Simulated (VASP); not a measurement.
# Zn26S27 (a cell with a defect) in VASP: notebook, part 2 of 2

VASP 6.6.1. Earlier steps stand in the parts before.

**3. Single point, PBE**

INCAR reads:

```
PREC = Accurate
ENCUT = 400
EDIFF = 1E-6
ISMEAR = -1
SIGMA = 0.01
LREAL = Auto
LASPH = T
NELM = 120
ALGO = Normal
ISIF = 2
LWAVE = F
LCHARG = F
GGA = PE
NBANDS = 269
NELECT = 476.0
GGA_COMPAT = F
```

KPOINTS reads:

```
Automatic mesh
0
Gamma
  1 1 1
  0.25 0.25 0.25
```

POSCAR reads:

```
Zn26S27
1.0
    0.0000000000      8.1654911300      8.1654911300
    8.1654911300      0.0000000000      8.1654911300
    8.1654911300      8.1654911300      0.0000000000
Zn S
26 27
Direct
   -0.0055779130     -0.0043731330     -0.0012624781
   -0.0051229859     -0.0038510777      0.3450460321
   -0.3248285532      0.3320479313      0.6622558443
   -0.0029321446      0.3338908915      0.0001019357
   -0.0052352698      0.3321099124      0.3426883200
   -0.0056108357      0.3324439853      0.6618790123
   -0.0051910120      0.6764166597     -0.0016755766
   -0.0034283445      0.6681214141      0.3344962731
   -0.0051129598      0.6787934144      0.6624153115
    0.3326129314     -0.0015608132      0.0000880426
    0.3308764014     -0.0040017540      0.3426684969
    0.3311712240     -0.0043578038      0.6619443002
    0.3323583814      0.3336565825     -0.0001067853
    0.3308041467      0.3320854950      0.3347526239
    0.3325780427      0.3338925795      0.6646113451
    0.3308268107      0.6684053076     -0.0016688092
    0.3310714491      0.6682391126      0.3346313494
    0.3308703028      0.6764639388      0.6622207701
    0.6750488263     -0.0039025761     -0.0016714998
    0.6669162390     -0.0021480623      0.3344659623
    0.6775107493     -0.0038693573      0.6623598488
    0.6671799593      0.3320711737     -0.0016626456
    0.6670428425      0.3322243491      0.3346273729
    0.6670486057      0.6682307446     -0.0014949030
    0.6665501839      0.6678080564      0.3341454594
    0.6669997203      0.6681944845      0.6639449400
    0.2487194572      0.2499211218      0.2503297566
    0.2483765251      0.2495633842      0.5843559903
    0.2489786984      0.2502720404      0.9166447738
    0.2492381988      0.5839302283      0.2503234767
    0.2490305987      0.5839287751      0.5844745897
    0.2486679887      0.5839799286      0.9162828431
    0.2490609495      0.9180466068      0.2503004597
    0.2439539060      0.9184594815      0.5847506129
    0.2483668644      0.9179362017      0.9159751140
    0.5827084744      0.2504626506      0.2503139248
    0.5826472356      0.2502618835      0.5844815109
    0.5826920221      0.2499258347      0.9163170722
    0.5828806487      0.5840811669      0.2504652183
    0.5824303711      0.5836357888      0.5842095148
    0.5827064859      0.5839214863      0.9167806957
    0.5824091127      0.9177930372      0.2501333728
    0.5830114127      0.9181426410      0.5845240445
    0.5826883066      0.9180252521      0.9166584322
    0.9168281797      0.2502876343      0.2502783162
    0.9172135866      0.2451416431      0.5847631100
    0.9167334727      0.2495595733      0.9159602276
    0.9165818371      0.5835901280      0.2501214509
    0.9169950693      0.5840846840      0.5845634842
    0.9168213429      0.5839339273      0.9166422007
    0.9169271111      0.9181068880      0.2506162096
    0.9198420984      0.9211323608      0.5874521192
    0.9171029242      0.9184312587      0.9116388101
```

Potentials or basis: VASP PAW PBE potentials, release 64 (Zn, S).

Started as:

```sh
$ cat potpaw_PBE.64/Zn/POTCAR potpaw_PBE.64/S/POTCAR > POTCAR
$ mpirun -np 1 vasp_std > vasp.out
```

OUTCAR:

```text
PREC = Accurate
   ENCUT = 400
   EDIFF = 1E-6
   ISMEAR = -1
   LREAL = Auto
   LASPH = T
   NELM = 120
   ISIF = 2
   GGA = PE
   NELECT = 476.0

 ion  position               nearest neighbor table
   1  0.994  0.996  0.999-  53 2.28  51 2.38  47 2.40  35 2.40
   2  0.995  0.996  0.345-  52 2.29  51 2.36  45 2.40  33 2.40
   3  0.675  0.332  0.662-  46 2.28  40 2.37  37 2.38  38 2.40
   4  0.997  0.334  0.000-  47 2.35  50 2.36  45 2.36  29 2.38
   5  0.995  0.332  0.343-  46 2.28  48 2.37  45 2.38  27 2.40
[... 1339 lines left out ...]
  Total       16.8523071     16.8519801     16.8539144      0.4640100      0.5695913      0.5978113
  in kB       24.7966503     24.7961691     24.7990153      0.6827489      0.8381022      0.8796254
  external PRESSURE =      24.7972782 kB  Pullay stress =       0.0000000 kB

 VOLUME and BASIS-vectors are now :
 -----------------------------------------------------------------------------
  energy-cutoff  :      400.00
  volume of cell :     1088.87
      direct lattice vectors                 reciprocal lattice vectors
     0.000000000  8.165491130  8.165491130    -0.061233304  0.061233304  0.061233304
     8.165491130  0.000000000  8.165491130     0.061233304 -0.061233304  0.061233304
     8.165491130  8.165491130  0.000000000     0.061233304  0.061233304 -0.061233304

 POSITION                                       TOTAL-FORCE (eV/Angst)
 -----------------------------------------------------------------------------------
     16.28496     16.27513     16.24973         0.020753      0.018616      0.017141
     10.95152     10.94113     16.25770         0.031420      0.033524      0.031753
      8.11898     10.92075      8.22444         0.037256      0.034230      0.030722
      2.72722      8.14238     10.86793         0.025937      0.040630      0.035421
      5.51006     10.92096     10.83458         0.028868      0.033331      0.026866
      8.11914     13.52424     10.83424         0.018157      0.025263      0.013411
[... 45 lines left out ...]
     12.31833     12.30780     15.03246        -0.046944     -0.045337     -0.042840
     14.94342     14.93257     14.98804        -0.019349     -0.018356      0.049578
 -----------------------------------------------------------------------------------
    total drift:                                0.015054      0.003733     -0.011318

  FREE ENERGIE OF THE ION-ELECTRON SYSTEM (eV)
  ---------------------------------------------------
  free  energy   TOTEN  =      -173.4616957881 eV

  energy  without entropy=     -173.4616957881  energy(sigma->0) =     -173.46169579
```

OSZICAR:

```text
N       E                     dE             d eps       ncg     rms          rms(c)
DAV:   1     0.433671768980E+04    0.43367E+04   -0.17782E+05  2152   0.176E+03
DAV:   2     0.671475871244E+03   -0.36652E+04   -0.35771E+04  2152   0.465E+02
DAV:   3    -0.112185538428E+03   -0.78366E+03   -0.75298E+03  2327   0.186E+02
[... 11 lines left out ...]
DAV:  15    -0.173461686675E+03   -0.10626E-04   -0.67250E-05  2712   0.908E-02    0.519E-02
DAV:  16    -0.173461692928E+03   -0.62529E-05   -0.90420E-05  2608   0.339E-02    0.236E-02
DAV:  17    -0.173461697345E+03   -0.44171E-05   -0.27700E-05  2704   0.299E-02    0.176E-02
DAV:  18    -0.173461696329E+03    0.10155E-05   -0.85181E-06  2560   0.211E-02    0.121E-02
DAV:  19    -0.173461695788E+03    0.54100E-06   -0.66627E-06  2288   0.167E-02
   1 F= -.17346170E+03 E0= -.17346170E+03  d E =-.284798E-11
```

It took 63 min on 1 thread of Intel Xeon Platinum 8375C at 2.90GHz (Ice Lake), shared host; peak memory 1.2 GiB.

What came out:

| Item | Value |
| --- | --- |
| Free energy | -173.4617 eV |
| Largest force | 0.080 eV/Å |

Forces on the atoms (eV/Å):
```
Zn   0.021  0.019  0.017
Zn   0.031  0.034  0.032
Zn   0.037  0.034  0.031
Zn   0.026  0.041  0.035
Zn   0.029  0.033  0.027
Zn   0.018  0.025  0.013
Zn   0.036  0.039  0.023
Zn   0.023  0.026  0.023
Zn   0.031  0.035  0.028
Zn   0.038  0.029  0.032
Zn   0.032  0.032  0.031
Zn   0.021  0.020  0.017
Zn   0.049  0.048  0.042
Zn   0.016  0.018  0.031
Zn   0.039  0.041  0.021
Zn   0.020  0.037  0.014
Zn   0.031  0.029  0.030
Zn   0.032  0.038  0.028
Zn   0.037  0.039  0.025
Zn   0.024  0.023  0.022
Zn   0.039  0.037  0.029
Zn   0.035  0.021  0.015
Zn   0.032  0.031  0.031
Zn   0.036  0.034  0.028
Zn   0.034  0.036  0.034
Zn   0.027  0.028  0.017
S   -0.032 -0.035 -0.026
S   -0.026 -0.027 -0.025
S   -0.038 -0.039 -0.031
S   -0.030 -0.031 -0.026
S   -0.027 -0.044 -0.035
S   -0.034 -0.029 -0.027
S   -0.028 -0.041 -0.039
S    0.048 -0.019 -0.018
S   -0.025 -0.028 -0.021
S   -0.031 -0.031 -0.027
S   -0.044 -0.028 -0.035
S   -0.029 -0.035 -0.027
S   -0.036 -0.035 -0.032
S   -0.026 -0.026 -0.029
S   -0.032 -0.032 -0.025
S   -0.030 -0.036 -0.017
S   -0.034 -0.045 -0.041
S   -0.044 -0.041 -0.022
S   -0.039 -0.027 -0.039
S   -0.018  0.047 -0.018
S   -0.028 -0.027 -0.022
S   -0.033 -0.032 -0.015
S   -0.036 -0.038 -0.033
S   -0.038 -0.043 -0.022
S   -0.041 -0.042 -0.031
S   -0.047 -0.045 -0.043
S   -0.019 -0.018  0.050
```

Caveat: the k points lie up to 0.67 Å⁻¹ apart; the cell carries a net charge on a neutralising background, which shifts energy and pressure; the cell is charged against a uniform background, so pressure and absolute levels hang on convention.
